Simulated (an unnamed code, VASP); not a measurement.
# Cross-check of Li2H2SO5 between VASP and the unnamed code

Wanted: the spread between two codes on one cell, functional and k mesh. The structure shown is the end of the unnamed-code relaxation below.

Method: plane waves, with VASP 6.6.1 beside it; single point at PBE with D3(BJ), in the unnamed code.

## (1) Set-up

Symmetry: P2_1, No. 4, monoclinic system. Conventional cell: a = 5.453 Å, b = 4.813 Å, c = 8.140 Å, α = 90.00°, β = 107.10°, γ = 90.00°. Nearest to S lie 4 O at 1.48 to 1.50 Å. Nearest to O lie 3 H at 0.98 to 1.89 Å and 1 Li at 1.91 Å. Nearest to O lie 1 S at 1.50 Å and 2 Li at 1.95 to 1.98 Å. Nearest to O lie 1 S at 1.50 Å and 2 Li at 1.95 to 1.97 Å. O has 1 S at 1.50 Å and 2 Li at 1.93 Å nearest. Nearest to O lie 1 S at 1.48 Å and 1 Li at 1.91 Å and 1 H at 1.92 Å. Farther neighbours and most contacts between anions are not listed.

## (2) the unnamed code: relaxation, PBE with D3(BJ)

The unnamed code runs on its default PAW (the set named soft_2) files.

This run makes the geometry at which the two programs are then compared.

input.yaml

```yaml
crystal:
  lattice:
    - [5.4537, 0.0, 0.0]
    - [0.0, 4.857, 0.0]
    - [-2.4396874813, 0.0, 7.800794354]
  atoms:
    - { symbol: S, position: [0.7076, 0.5, 0.7922] }
    - { symbol: S, position: [0.2924, 0.0, 0.2078] }
    - { symbol: O, position: [0.0873, 0.972, 0.603] }
    - { symbol: O, position: [0.9127, 0.472, 0.397] }
    - { symbol: O, position: [0.669, 0.2014, 0.7896] }
    - { symbol: O, position: [0.331, 0.7014, 0.2104] }
    - { symbol: O, position: [0.6003, 0.623, 0.9217] }
    - { symbol: O, position: [0.3997, 0.123, 0.0783] }
    - { symbol: O, position: [0.5662, 0.6139, 0.6217] }
    - { symbol: O, position: [0.4338, 0.1139, 0.3783] }
    - { symbol: O, position: [0.978, 0.571, 0.8297] }
    - { symbol: O, position: [0.022, 0.071, 0.1703] }
    - { symbol: Li, position: [0.4391, 0.9866, 0.6057] }
    - { symbol: Li, position: [0.5609, 0.4866, 0.3943] }
    - { symbol: Li, position: [0.6967, 0.9969, 0.0062] }
    - { symbol: Li, position: [0.3033, 0.4969, 0.9938] }
    - { symbol: H, position: [0.9955, 0.1296, 0.5634] }
    - { symbol: H, position: [0.0045, 0.6296, 0.4366] }
    - { symbol: H, position: [0.0327, 0.8908, 0.6918] }
    - { symbol: H, position: [0.9673, 0.3908, 0.3082] }
kpoints:
  mp_grid: { grid: [3, 3, 2] }
scf:
  occupations: { method: fermi_dirac, width: 0.05 }
hamiltonian:
  xc: pbe
  dispersion: d3bj
output:
  forces: true
  stress: true
relax:
  f_tol: 0.02
  max_steps: 150
  escape_saddle: false
  cell: { stress_tol: 0.1, fix: [] }
```

The run is started by

```console
$ dft run input.yaml --threads 8 --pin off --max-ram 16384MiB --backend cpu --events-out ev --progress --plain --runs-dir out
```

Numbers of over 12 decimals in the logs are rounded to 6 here.

What it wrote:

```text
Engine: dft, aarch64-unknown-linux-gnu
Pseudopotentials: kind: paw
Pseudopotential: S, paw, valence charge 6, recommended cutoff 420 eV (normal), S.paw
Pseudopotential: O, paw, valence charge 6, recommended cutoff 420 eV (normal), O.paw
Pseudopotential: Li, paw, valence charge 3, recommended cutoff 420 eV (normal), Li.paw
Pseudopotential: H, paw, valence charge 1, recommended cutoff 420 eV (normal), H.paw
Functional definition: PBE
  parameter kappa = 0.804
  parameter beta = 0.066725
  exchange = pbe_x(kappa = kappa, mu = beta*pi^2/3)
  correlation = pbe_c(beta = beta)
Crystal: 20 atoms, lattice volume = 206.632 Å³
Basis set: ecut = 420 eV, 4027 PW (Γ), exchange–correlation on 80×72×120 points (8 copies of the dense FFT grid, shifted against one another)
Bands: 64, of which v1, the nominal top of the filled ones, is band 44 counted from 1 (43 counted from 0)
Symmetry: 2 space group operations
Space group: P21 (ITA 4), of the structure as read, at distance tolerance 5.9e-5 Å
k-points: 8 of 18 (time reversal used)
Non-local potential: S, projectors of the file, l = 0: 2, l = 1: 2, l = 2: 2
Non-local potential: O, projectors of the file, l = 0: 2, l = 1: 2, l = 2: 1
Non-local potential: Li, projectors of the file, l = 0: 3, l = 1: 2, l = 2: 1
Non-local potential: H, projectors of the file, l = 0: 2, l = 1: 1
PAW form: soft (Blöchl's): semilocal exchange-correlation on the pseudo side does not see the compensation charge
PAW one-centre angular grid: S, 110 points (default); XC on 64 Gauss nodes
PAW one-centre angular grid: O, 110 points (default); XC on 64 Gauss nodes
PAW one-centre angular grid: Li, 110 points (default); XC on 64 Gauss nodes
PAW one-centre angular grid: H, 110 points (default); XC on 64 Gauss nodes
Initial density: superposition of atomic densities (neutral atoms: chi_scale 0, normalization atom), corrected by the library's trained network
Initial wavefunctions: pseudopotential atomic-orbital guess
Functional: x = pbe(κ = 0.804, μ = 0.219515), c = pbe(β = 0.066725)
SCF iter   1: F=—  HF=-8370.600255 eV  |F-HF|=—  |Δ(HF+E_count)|=         —  Δρ=2.10e-3  dr2=9.44e-3  ethr=1.77e-3  ⟨swp⟩=6.0  Hψ=2464  notcnv=0  defer=23
preconditioner: auto → Resta (q_TF=auto, 2.366 Å⁻¹)  ε∞=2.7  [insulator: Δε(μ)=5.806 eV  Ē_g=17.708 eV  σ=0.050 eV  W_gap=1.00  n_scr=44 (ndim 8)  ℏωp=23.1 eV  f_vac=0.134  D(μ)=0.00/eV (n_scr^D=0)  ε∞_Penn≈2.7]
SCF iter   2: F=—  HF=-8370.584887 eV  |F-HF|=—  |Δ(HF+E_count)|=   1.54e-2  Δρ=1.02e-3  dr2=2.08e-3  ethr=1.07e-5  ⟨swp⟩=2.0  Hψ=832  notcnv=0  defer=85
SCF iter   3: F=—  HF=-8370.591461 eV  |F-HF|=—  |Δ(HF+E_count)|=   6.57e-3  Δρ=3.89e-4  dr2=4.58e-4  ethr=2.36e-6  ⟨swp⟩=2.0  Hψ=650  notcnv=0  defer=85
SCF iter   4: F=—  HF=-8370.591455 eV  |F-HF|=—  |Δ(HF+E_count)|=   5.64e-6  Δρ=1.65e-4  dr2=5.74e-5  ethr=5.21e-7  ⟨swp⟩=2.2  Hψ=691  notcnv=0  defer=85
SCF iter   5: F=—  HF=-8370.591618 eV  |F-HF|=—  |Δ(HF+E_count)|=   1.62e-4  Δρ=6.81e-5  dr2=9.38e-6  ethr=6.52e-8  ⟨swp⟩=2.5  Hψ=769  notcnv=0  defer=85
SCF iter   6: F=—  HF=-8370.591620 eV  |F-HF|=—  |Δ(HF+E_count)|=   2.09e-6  Δρ=2.64e-5  dr2=1.03e-6  ethr=1.07e-8  ⟨swp⟩=2.0  Hψ=720  notcnv=0  defer=91
SCF iter   7: F=-8370.591620 eV  HF=-8370.591620 eV  |F-HF|=7.27e-8  |Δ(HF+E_count)|=   7.37e-8  Δρ=7.26e-6  dr2=8.69e-8  ethr=1.14e-10  ⟨swp⟩=3.8  Hψ=1941  notcnv=0
SCF 1 converged in 7 iterations: F = -8370.591620 eV  dr2 = 8.69e-8
  greatest PAW one-centre occupation: 1.000 electrons in one spin orbital (limit 2), on the Li atom at site 13 (counted from 0), in its partial waves of l = 0
relax step   1: F+E_penalty+E_count = -8370.59161987 eV  Δ(F+E_penalty+E_count) = +0.000e0 eV  max|allowed force component| = 2.652e0 eV/Å  Δτ_max = 0.0000 Å  P = +5.538 GPa  Ω = 206.632 Å³  (7 SCF iters, dr2 threshold 1.00e-7 eV, accepted)
[...]
relax step   7: F+E_penalty+E_count = -8370.98790359 eV  Δ(F+E_penalty+E_count) = +7.792e-3 eV  max|allowed force component| = 1.741e-2 eV/Å  Δτ_max = 0.0000 Å  P = -0.069 GPa  Ω = 204.556 Å³  stress off target by 1.46e-1 GPa  SCF on the basis re-selected at this cell (its energy is not comparable with the rows above)  (5 SCF iters)
[...]
relax step   8: F+E_penalty+E_count = -8370.98967496 eV  Δ(F+E_penalty+E_count) = -1.771e-3 eV  max|allowed force component| = 1.710e-2 eV/Å  Δτ_max = 0.0107 Å  P = -0.015 GPa  Ω = 204.201 Å³  energy of the carried Pulay correction = +1.403e-3 eV  (6 SCF iters, dr2 threshold 5.34e-8 eV, accepted)
[...]
relax step   9: F+E_penalty+E_count = -8370.98837032 eV  Δ(F+E_penalty+E_count) = +1.305e-3 eV  max|allowed force component| = 1.705e-2 eV/Å  Δτ_max = 0.0000 Å  P = -0.020 GPa  Ω = 204.201 Å³  stress off target by 3.32e-2 GPa  SCF on the basis re-selected at this cell (its energy is not comparable with the rows above)  (4 SCF iters)
basis re-selected at this cell: Δ(F+E_penalty+E_count) = +1.305e-3 eV, ΔP = -0.006 GPa vs the last step (what re-selecting the basis moved, of the pressure what is left beyond the Pulay correction that the steps carried, after the strain that the cell walked since its last selection, with what the two solves' SCF thresholds leave and, on support functions, any second-order correction that the steps lacked; it is no m [...]
SCF converged after 4 iterations
Free energy (F): -8370.988370 eV
Harris-Foulkes:  -8370.988370 eV  (|F-HF|=1.88e-9)
Internal energy: -8370.988370 eV  (E = F + TS)
E sigma→0 (E₀):  -8370.988370 eV
Fermi energy:    4.266696 eV
--- Per-component energies (eV) ---
  E_band       = -803.285318
  E_kinetic    = 2150.541632
  E_local      = -5823.824791  (includes V_loc(G=0)·N_el)
  E_nonlocal   = 407.753355
  E_hartree    = 2058.535946
  E_xc         = -1016.298331
  E_vxc        = -1225.581531  (∫ρ·V_xc dr)
  E_paw        = -2874.507032  (= ΣΔE_a)
  E_vpaw       = -429.266008  (= ΣTr[D̂ρ^β])
  E_aug_tail   = 0.020095  (compensation charges beyond the density's cutoff)
  E_ewald      = -3270.959802
  E_disp       = -2.249442  (pairwise vdW)
  E_smearing   = -0.000000  (= −TS)
  E_closure    = 0.000000  (closes the sum)
  Σ components = -8370.988370   (vs F -8370.988370, Δ=0.00e0)
--- Forces (eV/Å), atoms counted from 1 ---
  atom   1  S      0.00569650     0.00347009    -0.01704816
  atom   2  S     -0.00569650     0.00347009     0.01704816
  atom   3  O     -0.00542360     0.00717877    -0.00152429
  atom   4  O      0.00542360     0.00717877     0.00152429
  atom   5  O     -0.00069282     0.00027747     0.00035220
  atom   6  O      0.00069282     0.00027747    -0.00035220
  atom   7  O     -0.00344358     0.00047772     0.00459078
  atom   8  O      0.00344358     0.00047772    -0.00459078
  atom   9  O     -0.00077110    -0.00303218     0.00768307
  atom  10  O      0.00077110    -0.00303218    -0.00768307
  atom  11  O     -0.00346653    -0.00426929     0.00290600
  atom  12  O      0.00346653    -0.00426929    -0.00290600
  atom  13  Li    -0.00444930     0.00007668     0.00077577
  atom  14  Li     0.00444930     0.00007668    -0.00077577
  atom  15  Li     0.00019132     0.00018457     0.00017594
  atom  16  Li    -0.00019132     0.00018457    -0.00017594
  atom  17  H      0.00902979     0.00777197    -0.00807039
  atom  18  H     -0.00902979     0.00777197     0.00807039
  atom  19  H      0.00139993    -0.01214608     0.01340184
  atom  20  H     -0.00139993    -0.01214608    -0.01340184
  max |Σ_I F_I| component: 2.06e-5 eV/Å
--- Stress (GPa, compression-positive) ---
       -0.023806       0.000000      -0.000945
        0.000000      -0.033210      -0.000000
       -0.000960      -0.000000      -0.004055
  P = ⅓ Tr σ = -0.0204 GPa (-0.204 kbar)
--- Relaxed structure (7 steps of the walk, 7 accepted, 2 SCFs on fresh bases) ---
  F+E_penalty+E_count = -8370.98837032 eV   max|allowed force component| = 1.705e-2 eV/Å   (the final SCF, on the basis selected at the relaxed cell)
  cell:  # Å, volume = 204.2013 Å³
    - [5.453298, 3.607812360290377e-18, 0.016248]
    - [3.213074542774697e-18, 4.812555, -2.756314357085669e-18]
    - [-2.416267, -6.040835744923647e-18, 7.773589]
  atoms:
    - { symbol: S, position: [0.710453, 0.502145, 0.792378] }
    - { symbol: S, position: [0.289547, 0.00214466, 0.207622] }
    - { symbol: O, position: [0.084987, 0.958938, 0.588770] }
    - { symbol: O, position: [0.915013, 0.458938, 0.411230] }
    - { symbol: O, position: [0.682425, 0.192781, 0.791313] }
    - { symbol: O, position: [0.317575, 0.692781, 0.208687] }
    - { symbol: O, position: [0.607947, 0.621265, 0.928820] }
    - { symbol: O, position: [0.392053, 0.121265, 0.071180] }
    - { symbol: O, position: [0.556950, 0.612190, 0.621088] }
    - { symbol: O, position: [0.443050, 0.112190, 0.378912] }
    - { symbol: O, position: [0.983205, 0.583102, 0.824698] }
    - { symbol: O, position: [0.016795, 0.083102, 0.175302] }
    - { symbol: Li, position: [0.440910, 0.992462, 0.604709] }
    - { symbol: Li, position: [0.559090, 0.492462, 0.395291] }
    - { symbol: Li, position: [0.697343, 1.000322, 0.00860487] }
    - { symbol: Li, position: [0.302657, 0.500322, 0.991395] }
    - { symbol: H, position: [0.993259, 0.132708, 0.544988] }
    - { symbol: H, position: [0.00674089, 0.632708, 0.455012] }
    - { symbol: H, position: [0.026244, 0.889288, 0.684137] }
    - { symbol: H, position: [0.973756, 0.389288, 0.315863] }
```

It took 36 s on 8 threads of Arm Neoverse N1, shared host; peak memory 0.74 GiB.

The column dr2 measures how far the density is from self-consistency, as an energy; F and HF (Harris–Foulkes) agree once it is small.

(Part 1 of 2 ends here.)

[Lines on the potential files, build, host, timing and source positions are cut from VASP's logs without a mark.]

[Logs are printed without paths, hosts, clocks, repeated set-up lines and the standing remarks that a program may print on its own settings, such as how far it seeks lower states.]

[Hosts, paths, dates, database ids (printed as entryN), source tags and the programs' standing remarks are cut or masked in the printed files.]
